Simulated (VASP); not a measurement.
# Lattice of Bi2Pd (Urvantsevite), functional by functional

Which functional gives which lattice for Bi2Pd (Urvantsevite)? The starting structure is a measured crystal structure from the Crystallography Open Database.

Program: VASP 6.6.1. Level of theory: Kohn-Sham DFT with plane waves and PAW; PBEsol, LDA, PBE, PBEsol + D3(BJ), r2SCAN and r2SCAN + rVV10. Results are calculated unless marked as measured.

## (1) Starting point

Symmetry: I4/mmm, No. 139, tetragonal system. The conventional cell has a = 3.362 Å, b = 3.362 Å, c = 12.983 Å, α = 90.00°, β = 90.00°, γ = 90.00°. Nearest to Bi lie 4 Pd at 2.97 Å. Nearest to Pd lie 8 Bi at 2.97 Å. Farther neighbours are not listed.

## (2) Relaxation with PBEsol

PBEsol restores the gradient expansion of exchange and is tuned for the cells of solids.

INCAR reads:

```
SYSTEM = Bi2Pd
PREC = Accurate
ENCUT = 450
EDIFF = 1E-06
NELM = 100
ISMEAR = 1
SIGMA = 0.1
LREAL = .FALSE.
ALGO = Normal
GGA = PS
NBANDS = 26
LORBIT = 11
LWAVE = .FALSE.
LCHARG = .FALSE.
KPAR = 2
IBRION = 2
NSW = 50
ISIF = 3
EDIFFG = -0.01
```

POSCAR reads:

```
Bi2Pd
1.0
   -1.6810000000      1.6810000000      6.4915000000
    1.6810000000     -1.6810000000      6.4915000000
    1.6810000000      1.6810000000     -6.4915000000
Bi Pd
2 1
Direct
    0.6370000000      0.6370000000      0.0000000000
    0.3630000000      0.3630000000      0.0000000000
    0.0000000000      0.0000000000      0.0000000000
```

KPOINTS reads:

```
Automatic mesh
0
Gamma
12 12 12
0 0 0
```

PAW data sets: Bi_d and Pd (PBE family, release 64).

Run with:

```sh
mpirun -np 2 vasp_std
```

Log:

```text
[banner, memory and clock lines left out]
running    2 mpi-ranks, on    1 nodes
 distrk:  each k-point on    1 cores,    2 groups
 distr:  one band on    1 cores,    1 groups

 POSCAR found type information on POSCAR BiPd
 POSCAR found :  2 types and       3 ions
|                                                                             |
|               ----> ADVICE to this user running VASP <----                  |
|                                                                             |
|     You enforced a specific xc type in the INCAR file but a different       |
|     [... a line on the potential file left out ...]
|     I HOPE YOU KNOW WHAT YOU ARE DOING!                                     |
|                                                                             |

 LDA part: xc-table for (Slater+PW92), standard interpolation
 POSCAR, INCAR and KPOINTS ok, starting setup
 FFT: planning ... GRIDC
 FFT: planning ... GRID_SOFT
 FFT: planning ... GRID
 WAVECAR not read
 entering main loop
       N       E                     dE             d eps       ncg     rms          rms(c)
DAV:   1     0.393302390265E+03    0.39330E+03   -0.19166E+04  8512   0.172E+03
DAV:   2     0.188063402055E+02   -0.37450E+03   -0.36700E+03  8638   0.460E+02
DAV:   3    -0.143601633525E+02   -0.33167E+02   -0.32727E+02 10202   0.152E+02
DAV:   4    -0.154475869683E+02   -0.10874E+01   -0.10854E+01 10234   0.290E+01
DAV:   5    -0.154912958921E+02   -0.43709E-01   -0.43704E-01 11610   0.528E+00    0.441E+00
DAV:   6    -0.153106430431E+02    0.18065E+00   -0.31449E-01  9410   0.446E+00    0.223E+00
DAV:   7    -0.152739719913E+02    0.36671E-01   -0.15359E-01  9976   0.292E+00    0.845E-01
DAV:   8    -0.152674461225E+02    0.65259E-02   -0.51332E-02  8934   0.148E+00    0.375E-01
DAV:   9    -0.152665985501E+02    0.84757E-03   -0.56058E-03 11114   0.636E-01    0.709E-02
DAV:  10    -0.152665327512E+02    0.65799E-04   -0.53823E-04  9166   0.174E-01    0.290E-02
DAV:  11    -0.152665330888E+02   -0.33758E-06   -0.72197E-05 11310   0.654E-02    0.556E-03
DAV:  12    -0.152665323384E+02    0.75040E-06   -0.49115E-06  8316   0.196E-02
   1 F= -.15266532E+02 E0= -.15266607E+02  d E =-.152665E+02
[...]
2 F= -.15267083E+02 E0= -.15267127E+02  d E =-.550764E-03
[...]
3 F= -.15270714E+02 E0= -.15270775E+02  d E =-.418215E-02
[...]
4 F= -.15271146E+02 E0= -.15271186E+02  d E =-.431245E-03
[...]
5 F= -.15271658E+02 E0= -.15271681E+02  d E =-.943178E-03
[...]
6 F= -.15271658E+02 E0= -.15271680E+02  d E =-.943272E-03
[...]
7 F= -.15271691E+02 E0= -.15271716E+02  d E =-.331797E-04
 trial-energy change:   -0.000033  1 .order   -0.000034   -0.000041   -0.000028
 step:   4.2413(harm=  4.2413)  dis= 0.00346  next Energy=   -15.271720 (dE=-0.624E-04)
 bond charge predicted
       N       E                     dE             d eps       ncg     rms          rms(c)
DAV:   1    -0.152715921017E+02    0.98780E-04   -0.80192E-02  9888   0.164E+00    0.734E-02
DAV:   2    -0.152717703778E+02   -0.17828E-03   -0.35482E-03  9230   0.489E-01    0.424E-02
DAV:   3    -0.152717395313E+02    0.30847E-04   -0.27256E-04 11432   0.145E-01    0.249E-02
DAV:   4    -0.152717198543E+02    0.19677E-04   -0.10761E-04 11214   0.124E-01    0.641E-03
DAV:   5    -0.152717197023E+02    0.15196E-06   -0.96931E-06  9188   0.371E-02
   8 F= -.15271720E+02 E0= -.15271752E+02  d E =-.619371E-04
 curvature:  -2.16 expect dE=-0.268E-04 dE for cont linesearch -0.152E-06
 trial: gam= 0.39983 g(F)=  0.307E-06 g(S)=  0.121E-04 ort = 0.145E-05 (trialstep = 0.197E+01)
 search vector abs. value=  0.183E-04
 reached required accuracy - stopping structural energy minimisation
```

The job ended after 9.2 min (2 MPI ranks of Intel Xeon 6975P-C (Granite Rapids), shared host; peak memory 0.97 GiB).

The logs omit lines about the potential files and the build; timing stands in the text.

Parts of OUTCAR (step 2):

```text
ion  position               nearest neighbor table
   1  0.637  0.637  0.000-   3 2.97   3 2.97   3 2.97   3 2.97   2 3.56   2 3.78   2 3.78   2 3.78
                             2 3.78
   2  0.363  0.363  0.000-   3 2.97   3 2.97   3 2.97   3 2.97   1 3.56   1 3.78   1 3.78   1 3.78
                             1 3.78
   3  0.000  0.000  0.000-   1 2.97   1 2.97   1 2.97   2 2.97   1 2.97   2 2.97   2 2.97   2 2.97

  LATTYP: Found a body centered tetragonal cell.
 ALAT       =     3.3620000000
 C/A-ratio  =     3.8616894706

 Subroutine GETGRP returns: Found 16 space group operations
 (whereof 16 operations were pure point group operations)

The static configuration has the point symmetry D_4h.

 Found    163 irreducible k-points:

   k-points           NKPTS =    163   k-points in BZ     NKDIM =    163   number of bands    NBANDS=     26

   dimension x,y,z NGX =    48 NGY =   48 NGZ =   48
   dimension x,y,z NGXF=    96 NGYF=   96 NGZF=   96

   ENCUT  =  450.0 eV  33.07 Ry    5.75 a.u.  11.96 11.96 11.96*2*pi/ulx,y,z

   NELECT =      40.0000    total number of electrons

 k-points in reciprocal lattice and weights: Automatic mesh
   0.00000000  0.00000000  0.00000000       0.001
   0.08333333 -0.00000000  0.00000000       0.005
   0.16666667  0.00000000 -0.00000000       0.005
   0.25000000  0.00000000  0.00000000       0.005
   0.33333333  0.00000000 -0.00000000       0.005
   0.41666667  0.00000000 -0.00000000       0.005
   0.50000000  0.00000000  0.00000000       0.002
   0.08333333  0.08333333  0.00000000       0.005
   0.16666667  0.08333333  0.00000000       0.009
[...]
-0.41666667 -0.41666667  0.41666667       0.001
   0.50000000  0.50000000  0.50000000       0.001

 average (electrostatic) potential at core
       1-101.7530       2-101.7530       3 -71.5487

 E-fermi :   9.2072

 k-point     1 :       0.0000    0.0000    0.0000
  band No.  band energies     occupation
    ...
     14       5.2307      2.00000
     15       5.9565      2.00000
     16       5.9565      2.00000
     17       6.3896      2.00000
     18       6.5639      2.00000
     19      11.0718     -0.00000
     20      11.6092      0.00000
     21      11.6092      0.00000
     22      12.3068      0.00000
     23      12.3068      0.00000
    ...

 k-point     2 :       0.0833   -0.0000    0.0000
  band No.  band energies     occupation
    ...
     14       5.2497      2.00000
     15       5.9111      2.00000
     16       5.9828      2.00000
     17       6.3924      2.00000
     18       6.5029      2.00000
     19      10.2843     -0.00000
     20      10.7243     -0.00000
     21      11.7141      0.00000
     22      12.0323      0.00000
     23      12.4130      0.00000
    ...

 k-point     3 :       0.1667    0.0000   -0.0000
  band No.  band energies     occupation
    ...
     15       5.7800      2.00000
     16       6.0539      2.00000
     17       6.3471      2.00000
     18       6.3933      2.00000
     19       8.6118      2.00000
     20       9.3377     -0.06916
     21      11.9896      0.00000
     22      11.9952      0.00000
     23      12.7274      0.00000
     24      15.4682      0.00000
    ...

  Total       -0.0103648     -0.0103648     -0.0231607      0.0000000      0.0000000      0.0000000
  in kB       -0.2296648     -0.2296648     -0.5132009      0.0000000      0.0000000      0.0000000
  external PRESSURE =      -0.3241768 kB  Pullay stress =       0.0000000 kB

  energy-cutoff  :      450.00
  volume of cell :       72.31
      direct lattice vectors                 reciprocal lattice vectors
    -1.681428379  1.681428379  6.393788194     0.000000000  0.297366219  0.078200901
     1.681428379 -1.681428379  6.393788194     0.297366219  0.000000000  0.078200901
     1.681428379  1.681428379 -6.393788194     0.297366219  0.297366219  0.000000000

 POSITION                                       TOTAL-FORCE (eV/Angst)
 -----------------------------------------------------------------------------------
      0.00000      0.00000      8.14638         0.000000      0.000000     -0.001782
      0.00000      0.00000      4.64120        -0.000000     -0.000000      0.001782
      0.00000      0.00000      0.00000        -0.000000     -0.000000      0.000000
 -----------------------------------------------------------------------------------
    total drift:                               -0.000000     -0.000000      0.000000

  FREE ENERGIE OF THE ION-ELECTRON SYSTEM (eV)
  ---------------------------------------------------
  free  energy   TOTEN  =       -15.2717197023 eV

  energy  without entropy=      -15.2718166871  energy(sigma->0) =      -15.27175203

 reached required accuracy - stopping structural energy minimisation

 total charge
# of ion       s       p       d       tot
------------------------------------------
    1        1.543   1.294   9.938  12.775
    2        1.543   1.294   9.938  12.775
    3        0.403   0.394   8.614   9.411
--------------------------------------------------
tot          3.489   2.982  28.489  34.960

[... 3 further parts left out ...]
```

CONTCAR:

```
Bi2Pd
   1.00000000000000
    -1.6814283791402431    1.6814283791402431    6.3937881943871417
     1.6814283791402431   -1.6814283791402431    6.3937881943871417
     1.6814283791402431    1.6814283791402431   -6.3937881943871417
  Bi              Pd
     2     1
Direct
     0.6370542701115297    0.6370542701115297    0.0000000000000000
     0.3629457298884702    0.3629457298884702    0.0000000000000000
     0.0000000000000000    0.0000000000000000    0.0000000000000000
```

The PAW data sets were made with PBE, which is usual practice but a small mismatch for other functionals. The run keeps the 16 symmetry operations of its start, so it cannot find a distortion of lower symmetry.

With PBEsol the relaxed cell holds 24.102 Å³ an atom, -1.46 % against the measured cell, with a = 3.363 Å and c = 12.788 Å.

## (3) Relaxation with LDA

LDA, the lowest rung, knows the local density alone. This run starts from the cell of an earlier relaxation, which isn't shown; the restart sets up the plane waves anew.

Changes to INCAR since step 2:

```diff
@@ -9,3 +9,3 @@
 ALGO = Normal
-GGA = PS
+GGA = CA
 NBANDS = 26
```

POSCAR reads:

```
Bi2Pd
1.0
   -1.6688454159      1.6688454159      6.3408953290
    1.6688454159     -1.6688454159      6.3408953290
    1.6688454159      1.6688454159     -6.3408953290
Bi Pd
2 1
Direct
    0.6370444316      0.6370444316      0.0000000000
    0.3629555684      0.3629555684      0.0000000000
    0.0000000000      0.0000000000      0.0000000000
```

KPOINTS is that of step 2.

Potentials, in the order of the species: Bi_d and Pd (LDA family, release 64).

Run with:

```sh
mpirun -np 2 vasp_std
```

Log:

```text
[banner, memory and clock lines left out]
running    2 mpi-ranks, on    1 nodes
[...]
LDA part: xc-table for (Slater(with rela. corr.)+CA(PZ))
 , standard interpolation
 POSCAR, INCAR and KPOINTS ok, starting setup
[...]
entering main loop
       N       E                     dE             d eps       ncg     rms          rms(c)
DAV:   1     0.396766515297E+03    0.39677E+03   -0.19184E+04  8512   0.173E+03
DAV:   2     0.185977936444E+02   -0.37817E+03   -0.37050E+03  8630   0.466E+02
DAV:   3    -0.153337220675E+02   -0.33932E+02   -0.33514E+02 10306   0.154E+02
DAV:   4    -0.164520160612E+02   -0.11183E+01   -0.11150E+01 10242   0.294E+01
[...]
DAV:  10    -0.162882534751E+02    0.38864E-04   -0.32410E-04  9134   0.120E-01    0.225E-02
DAV:  11    -0.162882536915E+02   -0.21643E-06   -0.51659E-05 10240   0.737E-02    0.700E-03
DAV:  12    -0.162882537845E+02   -0.92941E-07   -0.39200E-06  8216   0.150E-02
   1 F= -.16288254E+02 E0= -.16288305E+02  d E =-.162883E+02
[...]
reached required accuracy - stopping structural energy minimisation
```

It took 2 min on 2 MPI ranks; peak memory 0.79 GiB.

From OUTCAR (step 3):

```text
  Total       -0.0180747     -0.0180747     -0.0155389      0.0000000      0.0000000      0.0000000
  in kB       -0.4099571     -0.4099571     -0.3524421      0.0000000      0.0000000      0.0000000
  external PRESSURE =      -0.3907854 kB  Pullay stress =       0.0000000 kB

 POSITION                                       TOTAL-FORCE (eV/Angst)
 -----------------------------------------------------------------------------------
      0.00000      0.00000      8.07886        -0.000000     -0.000000     -0.004118
      0.00000      0.00000      4.60293        -0.000000     -0.000000      0.004118
      0.00000      0.00000      0.00000         0.000000      0.000000     -0.000000
 -----------------------------------------------------------------------------------
    total drift:                               -0.000000      0.000000      0.000000

  FREE ENERGIE OF THE ION-ELECTRON SYSTEM (eV)
  ---------------------------------------------------
  free  energy   TOTEN  =       -16.2882537845 eV

  energy  without entropy=      -16.2884068176  energy(sigma->0) =      -16.28830480

[... 2 parts as in an earlier step ...]

[... 2 further parts left out ...]
[key lines of the parts left out:]
E-fermi :   9.4915
```

With LDA the relaxed cell holds 23.546 Å³ an atom, -3.73 % against the measured cell, with a = 3.338 Å and c = 12.682 Å. That is -2.31 % from PBEsol.

## (4) Relaxation with PBE

PBE, the usual starting point, adds the gradient of the density. This run starts from the cell of an earlier relaxation, which isn't shown; the restart sets up the plane waves anew.

Changes to INCAR since step 3:

```diff
@@ -9,3 +9,3 @@
 ALGO = Normal
-GGA = CA
+GGA = PE
 NBANDS = 26
```

POSCAR reads:

```
Bi2Pd
1.0
   -1.7110626618      1.7110626618      6.5293106478
    1.7110626618     -1.7110626618      6.5293106478
    1.7110626618      1.7110626618     -6.5293106478
Bi Pd
2 1
Direct
    0.6357883591      0.6357883591      0.0000000000
    0.3642116409      0.3642116409      0.0000000000
    0.0000000000      0.0000000000      0.0000000000
```

KPOINTS is that of step 3.

Potentials, in the order of the species: Bi_d and Pd (PBE family, release 64).

Run with:

```sh
mpirun -np 2 vasp_std
```

Log:

```text
[banner, memory and clock lines left out]
running    2 mpi-ranks, on    1 nodes
[...]
LDA part: xc-table for (Slater+PW92), standard interpolation
 POSCAR, INCAR and KPOINTS ok, starting setup
[...]
entering main loop
       N       E                     dE             d eps       ncg     rms          rms(c)
DAV:   1     0.392858469619E+03    0.39286E+03   -0.19244E+04  8494   0.169E+03
DAV:   2     0.201620378584E+02   -0.37270E+03   -0.36541E+03  8654   0.456E+02
DAV:   3    -0.127055210571E+02   -0.32868E+02   -0.32435E+02 10440   0.151E+02
DAV:   4    -0.137544635698E+02   -0.10489E+01   -0.10470E+01  9966   0.287E+01
[...]
DAV:  10    -0.136207089816E+02    0.57892E-05   -0.40571E-04  9078   0.138E-01    0.342E-02
DAV:  11    -0.136207104398E+02   -0.14583E-05   -0.74322E-05 11842   0.618E-02    0.586E-03
DAV:  12    -0.136207098436E+02    0.59619E-06   -0.48860E-06  7810   0.191E-02
   1 F= -.13620710E+02 E0= -.13620770E+02  d E =-.136207E+02
[...]
reached required accuracy - stopping structural energy minimisation
```

Elapsed: 1.7 min, on 2 MPI ranks; peak memory 0.97 GiB; 3.4 min of CPU time.

OUTCAR, selected parts (step 4):

```text
  Total       -0.0237519     -0.0237519      0.0121390      0.0000000      0.0000000      0.0000000
  in kB       -0.4976790     -0.4976790      0.2543506      0.0000000      0.0000000      0.0000000
  external PRESSURE =      -0.2470025 kB  Pullay stress =       0.0000000 kB

 POSITION                                       TOTAL-FORCE (eV/Angst)
 -----------------------------------------------------------------------------------
      0.00000      0.00000      8.30252         0.000000      0.000000     -0.009764
      0.00000      0.00000      4.75610        -0.000000     -0.000000      0.009764
      0.00000      0.00000      0.00000        -0.000000     -0.000000      0.000000
 -----------------------------------------------------------------------------------
    total drift:                               -0.000000     -0.000000     -0.000000

  FREE ENERGIE OF THE ION-ELECTRON SYSTEM (eV)
  ---------------------------------------------------
  free  energy   TOTEN  =       -13.6207098436 eV

  energy  without entropy=      -13.6208913066  energy(sigma->0) =      -13.62077033

[... 2 parts as in an earlier step ...]

[... 2 further parts left out ...]
[key lines of the parts left out:]
E-fermi :   8.5997
```

With PBE the relaxed cell holds 25.488 Å³ an atom, +4.21 % against the measured cell, with a = 3.422 Å and c = 13.059 Å. That is +5.75 % from PBEsol.

## (5) Relaxation with PBEsol + D3(BJ)

D3 with Becke-Johnson damping keeps a finite attraction at short range. This run starts from the cell of an earlier relaxation, which isn't shown; the restart sets up the plane waves anew.

Changes to INCAR since step 4:

```diff
@@ -9,3 +9,4 @@
 ALGO = Normal
-GGA = PE
+GGA = PS
+IVDW = 12
 NBANDS = 26
```

POSCAR reads:

```
Bi2Pd
1.0
   -1.6574339713      1.6574339713      6.2146410279
    1.6574339713     -1.6574339713      6.2146410279
    1.6574339713      1.6574339713     -6.2146410279
Bi Pd
2 1
Direct
    0.6407075168      0.6407075168      0.0000000000
    0.3592924832      0.3592924832      0.0000000000
    0.0000000000      0.0000000000      0.0000000000
```

KPOINTS is that of step 4.

Run with:

```sh
mpirun -np 2 vasp_std
```

Log:

```text
[banner, memory and clock lines left out]
running    2 mpi-ranks, on    1 nodes
[...]
[... a notice as in an earlier step ...]

 LDA part: xc-table for (Slater+PW92), standard interpolation
 POSCAR, INCAR and KPOINTS ok, starting setup
[...]
entering main loop
       N       E                     dE             d eps       ncg     rms          rms(c)
DAV:   1     0.397939825177E+03    0.39794E+03   -0.19279E+04  8518   0.177E+03
DAV:   2     0.195205394631E+02   -0.37842E+03   -0.37117E+03  8624   0.469E+02
DAV:   3    -0.142756438444E+02   -0.33796E+02   -0.33352E+02 10188   0.154E+02
DAV:   4    -0.153904917240E+02   -0.11148E+01   -0.11125E+01 10184   0.292E+01
[...]
DAV:  10    -0.152203863095E+02    0.44762E-04   -0.52396E-04  9220   0.167E-01    0.251E-02
DAV:  11    -0.152203841258E+02    0.21837E-05   -0.54735E-05 10956   0.544E-02    0.342E-03
DAV:  12    -0.152203838276E+02    0.29819E-06   -0.27022E-06  7738   0.140E-02
   1 F= -.17034563E+02 E0= -.17034820E+02  d E =-.170346E+02
[...]
reached required accuracy - stopping structural energy minimisation
```

Elapsed: 1.8 min, on 2 MPI ranks; peak memory 0.95 GiB; 3.6 min of CPU time.

Parts of OUTCAR (step 5):

```text
 Edisp (eV)   -1.81418

  Total       0.00448     0.00448     0.02678     0.00000     0.00000    -0.00000
  in kB       0.10506     0.10506     0.62821     0.00000     0.00000    -0.00000
  external pressure =        0.28 kB  Pullay stress =        0.00 kB

 POSITION                                       TOTAL-FORCE (eV/Angst)
 -----------------------------------------------------------------------------------
      0.00000      0.00000      7.96353         0.000000      0.000000      0.003569
      0.00000      0.00000      4.46575         0.000000      0.000000     -0.003569
      0.00000      0.00000      0.00000        -0.000000     -0.000000      0.000000
 -----------------------------------------------------------------------------------
    total drift:                                0.000000     -0.000000      0.000000

  FREE ENERGIE OF THE ION-ELECTRON SYSTEM (eV)
  ---------------------------------------------------
  free  energy   TOTEN  =       -17.0345633381 eV

  energy  without entropy=      -17.0353346133  energy(sigma->0) =      -17.03482043

[... 2 parts as in an earlier step ...]

[... 2 further parts left out ...]
[key lines of the parts left out:]
E-fermi :  10.0482
```

With PBEsol + D3(BJ) the relaxed cell holds 22.763 Å³ an atom, -6.93 % against the measured cell, with a = 3.315 Å and c = 12.429 Å. That is -5.56 % from PBEsol.

[end of part 1 of 2]

[Lines on the potential files, build, host, timing and source positions are cut from VASP's logs without a mark.]

[Logs are printed without paths, hosts, clocks, repeated set-up lines and the standing remarks that a program may print on its own settings, such as how far it seeks lower states.]

[Hosts, paths, dates, database ids (printed as entryN), source tags and the programs' standing remarks are cut or masked in the printed files.]
